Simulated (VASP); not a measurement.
# YN (Fm-3m) in VASP: notebook, part 2 of 2

VASP 6.6.1. The steps go on from the part before.

## 3. G0W0 quasiparticle levels, PBE

File POSCAR:

```
YN
1.0
    0.0000000000      2.4385000000      2.4385000000
    2.4385000000      0.0000000000      2.4385000000
    2.4385000000      2.4385000000      0.0000000000
Y N
1 1
Direct
    0.0000000000      0.0000000000      0.0000000000
    0.5000000000      0.5000000000      0.5000000000
```

File INCAR.step1:

```
ALGO = Normal
EDIFF = 1E-8
ENCUT = 450
GGA = PE
ISMEAR = 0
LASPH = T
LCHARG = F
LREAL = F
LWAVE = T
NELM = 60
PREC = Accurate
SIGMA = 0.01
```

File INCAR.step2:

```
ALGO = Exact
EDIFF = 1E-8
ENCUT = 450
GGA = PE
ISMEAR = 0
ISTART = 1
LASPH = T
LCHARG = F
LOPTICS = T
LREAL = F
LWAVE = T
NBANDS = 42
NELM = 1
PREC = Accurate
SIGMA = 0.01
```

File INCAR.step3:

```
ALGO = EVGW0
EDIFF = 1E-8
ENCUT = 450
ENCUTGW = 150
GGA = PE
ISMEAR = 0
ISTART = 1
LASPH = T
LCHARG = F
LREAL = F
LWAVE = F
NBANDS = 42
NBANDSGW = 16
NELMGW = 1
NOMEGA = 48
PREC = Accurate
PRECFOCK = Fast
SIGMA = 0.01
```

File KPOINTS:

```
k-points
0
Gamma
  3 3 3
```

Potentials or basis: VASP PAW PBE potentials, release 64 (Y_sv_GW, N_GW).

Run with:

```
$ cat potpaw_PBE.64/Y_sv_GW/POTCAR potpaw_PBE.64/N_GW/POTCAR > POTCAR
$ cp INCAR.step1 INCAR
$ mpirun -np 1 vasp_std > vasp.out
$ cp INCAR.step2 INCAR
$ mpirun -np 1 vasp_std > vasp.out
$ cp INCAR.step3 INCAR
$ mpirun -np 1 vasp_std > vasp.out
```

OUTCAR:

```text
EDIFF = 1E-8
   ENCUT = 450
   ENCUTGW = 150
   GGA = PE
   ISMEAR = 0
   ISTART = 1
   LASPH = T
   LREAL = F
   NELMGW = 1
   PREC = Accurate
   PRECFOCK = Fast

 Found      4 irreducible k-points:

 Following reciprocal coordinates:
            Coordinates               Weight
  0.000000  0.000000  0.000000      1.000000
  0.333333  0.000000  0.000000      8.000000
  0.333333  0.333333  0.000000      6.000000
 -0.333333  0.333333  0.000000     12.000000
   k-points           NKPTS =      4   k-points in BZ     NKDIM =     27   number of bands    NBANDS=     42
   number of dos      NEDOS =    301   number of ions     NIONS =      2
   total plane-waves  NPLWV =  13824
   dimension x,y,z NGX =    24 NGY =   24 NGZ =   24
   dimension x,y,z NGXF=    48 NGYF=   48 NGZF=   48
   ions per type =               1   1
   NGX,Y,Z   is equivalent  to a cutoff of  11.57, 11.57, 11.57 a.u.
   NGXF,Y,Z  is equivalent  to a cutoff of  23.14, 23.14, 23.14 a.u.
 SYSTEM =  unknown system
   PREC   = accura    normal or accurate (medium, high low for compatibility)
   ISTART =      1    job   : 0-new  1-cont  2-samecut
   ICHARG =      0    charge: 1-file 2-atom 10-const
   ISPIN  =      1    spin polarized calculation?
   LNONCOLLINEAR =      F non collinear calculations
   LSORBIT =      F    spin-orbit coupling
   LASPH  =      T    aspherical Exc in radial PAW
   ENCUT  =  450.0 eV  33.07 Ry    5.75 a.u.   5.96  5.96  5.96*2*pi/ulx,y,z
   NELM   =     60;   NELMIN=  2; NELMDL=  0     # of ELM steps
   EDIFF  = 0.1E-07   stopping-criterion for ELM
   LREAL  =      F    real-space projection
   EDIFFG = 0.1E-06   stopping-criterion for IOM
   NSW    =      0    number of steps for IOM
   IBRION =     -1    ionic relax: 0-MD 1-quasi-New 2-CG
   NFREE  =      0    steps in history (QN), initial steepest desc. (CG)
   ISIF   =      0    stress and relaxation
   ISYM   =      3    0-nonsym 1-usesym 2-fastsym
   POTIM  = 0.5000    time-step for ionic-motion
   TEBEG  =    0.0;   TEEND  =   0.0 temperature during run
   PSTRESS=    0.0 pullay stress
   NELECT =      16.0000    total number of electrons
   NUPDOWN=      -1.0000    fix difference up-down
   EMIN   =  10.00;   EMAX   =-10.00  energy-range for DOS
   EFERMI =   0.00;   METHOD = LEGACY
   ISMEAR =     0;   SIGMA  =   0.01  broadening in eV -4-tet -1-fermi 0-gaus
   EFERMI_NEDOS =   21; number of points for ismear=-14 and -15
   IALGO  =     38    algorithm
   IMIX   =      4    mixing-type and parameters
     AMIX     =   0.40;   BMIX     =  1.00
     AMIX_MAG =   1.60;   BMIX_MAG =  1.00
  volume/ion in A,a.u.               =      14.50        97.85
  Fermi-wavevector in a.u.,A,eV,Ry     =   1.342710  2.537353 24.529520  1.802869
  Thomas-Fermi vector in A             =   2.470842
   LORBIT       =      0    0 simple, 1 ext, 2 COOP (PROOUT), +10 PAW based schemes
   GGA     = PE    functional components
   LHFCALC =     T    Hartree Fock is set to
   PRECFOCK=fast      Normal, Fast or Accurate (Low or Medium for compatibility)
   ENCUT4O =  -1.0   cutoff for four orbital integrals eV
   NKREDX  =     1    reduce k-point grid by
   NKREDY  =     1    reduce k-point grid by
   NKREDZ  =     1    reduce k-point grid by
   AEXX    =    1.0000 exact exchange contribution
   HFSCREEN=    0.0000 screening length (either q_TF or 0.3 A-1)
   HFSCREENC=   0.0000 screening length for correlation (either q_TF or 0.3 A-1)
   ENCUTFOCK=  -1.0 apply spherical cutoff to Coloumb kernel
   IVDW    =     0    specifies the selected vdW correction
   LEPSILON=     F    determine dielectric tensor
   LRPA    =     F    only Hartree local field effects (RPA)
   LRPAFORCE           =     F    calculate RPA forces
   ENCUTGW             = 150.0    cutoff for response function in eV
   ENCUTGWSOFT         = 120.0    soft cutoff for Coulomb kernel in GW response function in eV
   ENCUTLF             =  -1.0    cutoff for local field effects
   NELMGW              =     1    number of iterations in solving QP/BSE equation
   NELMHF              =     1    number of iterations in the inner HF iteration
   NKREDLFX            =     1    NKREDLFY  =   1   NKREDLFZ  =   1
 non-spin polarized calculation
 Gauss-broadening in eV      SIGMA  =   0.01
  energy-cutoff  :      450.00
  volume of cell :       29.00
 maximum number of plane-waves:       634
  NGX = 14; NGY = 14; NGZ = 14
   NGX = 11   NGY = 11   NGZ = 11
 maximum number of plane-waves:       129

 QP shifts <psi_nk| G(iteration)W_0 |psi_nk>: iteration 1
 for sc-GW calculations column KS-energies equals QP-energies in previous step
 and V_xc(KS)=  KS-energies - (<T + V_ion + V_H > + <T+V_H+V_ion>^1  + <V_x>^1)

 k-point   1 :       0.0000    0.0000    0.0000
  band No.  KS-energies  QP-energies   sigma(KS)   V_xc(KS)     V^pw_x(r,r')   Z            occupation Imag(sigma)

      1     -33.1403     -33.8299     -20.3511     -19.2364     -31.8877       0.6187       2.0000       1.5051
      2     -12.7957     -13.8362     -19.6607     -18.2226     -25.4885       0.7236       2.0000       0.5522
      3     -12.7957     -13.8362     -19.6607     -18.2226     -25.4885       0.7236       2.0000       0.5522
      4     -12.7957     -13.8362     -19.6607     -18.2226     -25.4885       0.7236       2.0000       0.5522
      5      -5.0720      -5.6422     -16.7651     -15.8803     -25.0804       0.6444       2.0000       1.2448
      6       7.8537       8.0159     -16.2837     -16.5049     -20.0026       0.7335       2.0000       0.2541
[... 8 lines left out ...]
     15      18.5421      18.7346      -7.9078      -8.1455      -2.3117       0.8095       0.0000      -0.7048
     16      31.1484      33.1954     -11.5347     -14.1054      -5.5388       0.7963       0.0000      -1.2784
[... 44 lines left out ...]
      1     -32.9879     -33.6785     -20.4680     -19.3688     -31.9563       0.6283       2.0000       1.5102
      2     -13.5386     -14.5337     -18.9644     -17.5697     -25.2671       0.7135       2.0000       0.7585
      3     -13.4134     -14.4660     -19.1385     -17.6667     -25.2020       0.7152       2.0000       0.6761
      4     -12.9876     -14.0302     -19.5054     -18.0557     -25.3788       0.7192       2.0000       0.5665
      5      -3.9481      -4.4956     -17.7507     -16.9502     -25.6596       0.6840       2.0000       1.1526
      6       5.0113       4.8780     -14.1311     -13.9479     -17.9221       0.7276       2.0000       0.3493
[... 8 lines left out ...]
     15      20.7814      21.9060     -11.7085     -13.1565      -5.7811       0.7766       0.0000      -0.8401
     16      20.8203      21.9419     -12.0048     -13.4698      -6.0424       0.7656       0.0000      -0.7974
```

OUTCAR.step2:

```text
EDIFF = 1E-8
   ENCUT = 450
   GGA = PE
   ISMEAR = 0
[... 533 lines left out ...]
  --------------------------------------------------------------------------------------------------------------
     0.00000    68.32126    68.32126    68.32126     0.00000     0.00000    -0.00000
     1.13380  -160.51965  -160.51965  -160.51965     0.00000     0.00000    -0.00000
     2.26761    -5.74781    -5.74781    -5.74781     0.00000     0.00000    -0.00000
     3.40141     0.41214     0.41214     0.41214     0.00000     0.00000    -0.00000
     4.53522     6.21140     6.21140     6.21140     0.00000     0.00000    -0.00000
     5.66902     4.90772     4.90772     4.90772     0.00000     0.00000     0.00000
[... 92 lines left out ...]
   111.11281     0.93647     0.93647     0.93647     0.00000     0.00000     0.00000
   112.24661     0.93783     0.93783     0.93783     0.00000     0.00000     0.00000
```

Run time: 24 s. Hardware: 1 thread of AMD EPYC 9R14 (Zen 4), shared host; peak memory 0.15 GiB.

These settings aren't checked as converged: the numbers below hold their error.

What came out:

| Property | Result |
| --- | --- |
| Band gap on the k mesh, mean-field level | 0.52 eV, indirect (least direct gap 1.04 eV) |
| Quasiparticle gap | 0.88 eV |
| Least direct quasiparticle gap | 1.48 eV |

Caveat: the k mesh is coarse (spacing up to 0.74 Å⁻¹), so the values aren't converged; the cutoff is under 1.25 times the usual one of these potentials, so pressure, stress and relaxed cells hold a basis-set (Pulay) error; bands, screening cutoff and mesh are small and nothing is extrapolated, so the quasiparticle values aren't converged; an odd mesh through Γ misses points on the zone boundary, where band edges often lie.

## 4. G0W0 quasiparticle levels, PBE

POSCAR is that of step 3.

INCAR.step1 is that of step 3.

INCAR.step2 is that of step 3.

Edit INCAR.step3 of step 3 so:

```diff
@@ -14,3 +14,3 @@
 NELMGW = 1
-NOMEGA = 48
+NOMEGA = 100
 PREC = Accurate
```

KPOINTS is that of step 3.

Potentials or basis: VASP PAW PBE potentials, release 64 (Y_sv_GW, N_GW).

Run with:

```
$ cat potpaw_PBE.64/Y_sv_GW/POTCAR potpaw_PBE.64/N_GW/POTCAR > POTCAR
$ cp INCAR.step1 INCAR
$ mpirun -np 1 vasp_std > vasp.out
$ cp INCAR.step2 INCAR
$ mpirun -np 1 vasp_std > vasp.out
$ cp INCAR.step3 INCAR
$ mpirun -np 1 vasp_std > vasp.out
```

OUTCAR:

```text
EDIFF = 1E-8
   ENCUT = 450
   ENCUTGW = 150
   GGA = PE
   ISMEAR = 0
   ISTART = 1
   LASPH = T
   LREAL = F
   NELMGW = 1
   PREC = Accurate
   PRECFOCK = Fast

 Found      4 irreducible k-points:

 Following reciprocal coordinates:
            Coordinates               Weight
  0.000000  0.000000  0.000000      1.000000
  0.333333  0.000000  0.000000      8.000000
  0.333333  0.333333  0.000000      6.000000
 -0.333333  0.333333  0.000000     12.000000
[... 60 lines left out ...]
   ENCUTLF             =  -1.0    cutoff for local field effects
   NELMGW              =     1    number of iterations in solving QP/BSE equation
   NELMHF              =     1    number of iterations in the inner HF iteration
   NKREDLFX            =     1    NKREDLFY  =   1   NKREDLFZ  =   1
 non-spin polarized calculation
 Gauss-broadening in eV      SIGMA  =   0.01
  energy-cutoff  :      450.00
  volume of cell :       29.00
 maximum number of plane-waves:       634
  NGX = 14; NGY = 14; NGZ = 14
   NGX = 11   NGY = 11   NGZ = 11
 maximum number of plane-waves:       129

 QP shifts <psi_nk| G(iteration)W_0 |psi_nk>: iteration 1
 for sc-GW calculations column KS-energies equals QP-energies in previous step
 and V_xc(KS)=  KS-energies - (<T + V_ion + V_H > + <T+V_H+V_ion>^1  + <V_x>^1)

 k-point   1 :       0.0000    0.0000    0.0000
  band No.  KS-energies  QP-energies   sigma(KS)   V_xc(KS)     V^pw_x(r,r')   Z            occupation Imag(sigma)

      1     -33.1403     -33.6839     -20.1648     -19.2364     -31.8877       0.5856       2.0000       1.0896
      2     -12.7957     -13.7566     -19.5939     -18.2226     -25.4885       0.7008       2.0000       0.3614
      3     -12.7957     -13.7566     -19.5939     -18.2226     -25.4885       0.7008       2.0000       0.3614
      4     -12.7957     -13.7566     -19.5939     -18.2226     -25.4885       0.7008       2.0000       0.3614
      5      -5.0720      -5.5553     -16.7103     -15.8803     -25.0804       0.5824       2.0000       0.8533
      6       7.8537       8.0637     -16.2120     -16.5049     -20.0026       0.7170       2.0000       0.1324
[... 55 lines left out ...]
      2     -13.5386     -14.4257     -18.8656     -17.5697     -25.2671       0.6846       2.0000       0.5453
      3     -13.4134     -14.3509     -19.0428     -17.6667     -25.2020       0.6813       2.0000       0.4587
      4     -12.9876     -13.9593     -19.4433     -18.0557     -25.3788       0.7003       2.0000       0.3728
      5      -3.9481      -4.4421     -17.7066     -16.9502     -25.6596       0.6531       2.0000       0.9052
      6       5.0113       4.9405     -14.0492     -13.9479     -17.9221       0.6990       2.0000       0.1819
[... 8 lines left out ...]
     15      20.7814      21.7048     -11.9022     -13.1565      -5.7811       0.7362       0.0000      -0.6967
     16      20.8203      21.7627     -12.1784     -13.4698      -6.0424       0.7297       0.0000      -0.6537
```

OUTCAR.step2:

```text
EDIFF = 1E-8
   ENCUT = 450
   GGA = PE
   ISMEAR = 0
[... 533 lines left out ...]
  --------------------------------------------------------------------------------------------------------------
     0.00000    68.32126    68.32126    68.32126     0.00000     0.00000    -0.00000
     1.13380  -160.51965  -160.51965  -160.51965     0.00000     0.00000    -0.00000
     2.26761    -5.74781    -5.74781    -5.74781     0.00000     0.00000    -0.00000
     3.40141     0.41214     0.41214     0.41214     0.00000     0.00000    -0.00000
     4.53522     6.21140     6.21140     6.21140     0.00000     0.00000    -0.00000
     5.66902     4.90772     4.90772     4.90772     0.00000     0.00000     0.00000
[... 92 lines left out ...]
   111.11281     0.93647     0.93647     0.93647     0.00000     0.00000     0.00000
   112.24661     0.93783     0.93783     0.93783     0.00000     0.00000     0.00000
```

Wall time 25 s (1 thread of AMD EPYC 9R14 (Zen 4), shared host); peak memory 0.17 GiB.

These settings aren't checked as converged: the numbers below hold their error.

What came out:

```yaml
Band_gap_on_the_k_mesh_mean-field_level: 0.52 eV, indirect (least direct gap 1.04 eV)
Quasiparticle_gap: 0.77 eV
Least_direct_quasiparticle_gap: 1.36 eV
```

Caveat: the k mesh is coarse (spacing up to 0.74 Å⁻¹), so the values aren't converged; the cutoff is under 1.25 times the usual one of these potentials, so pressure, stress and relaxed cells hold a basis-set (Pulay) error; bands, screening cutoff and mesh are small and nothing is extrapolated, so the quasiparticle values aren't converged; an odd mesh through Γ misses points on the zone boundary, where band edges often lie.

## 5. For comparison

An earlier run on the cell as given: functional PBE; potentials or basis VASP PAW PBE potentials, release 64 (Y_sv, N); cutoff 520 eV; k mesh 9 × 9 × 9; occupations fermi-dirac, width 0.05 eV; no spin polarisation.

* Pressure: 2.8 GPa
* Band gap on the k mesh: 0.24 eV, indirect (least direct gap 0.64 eV)
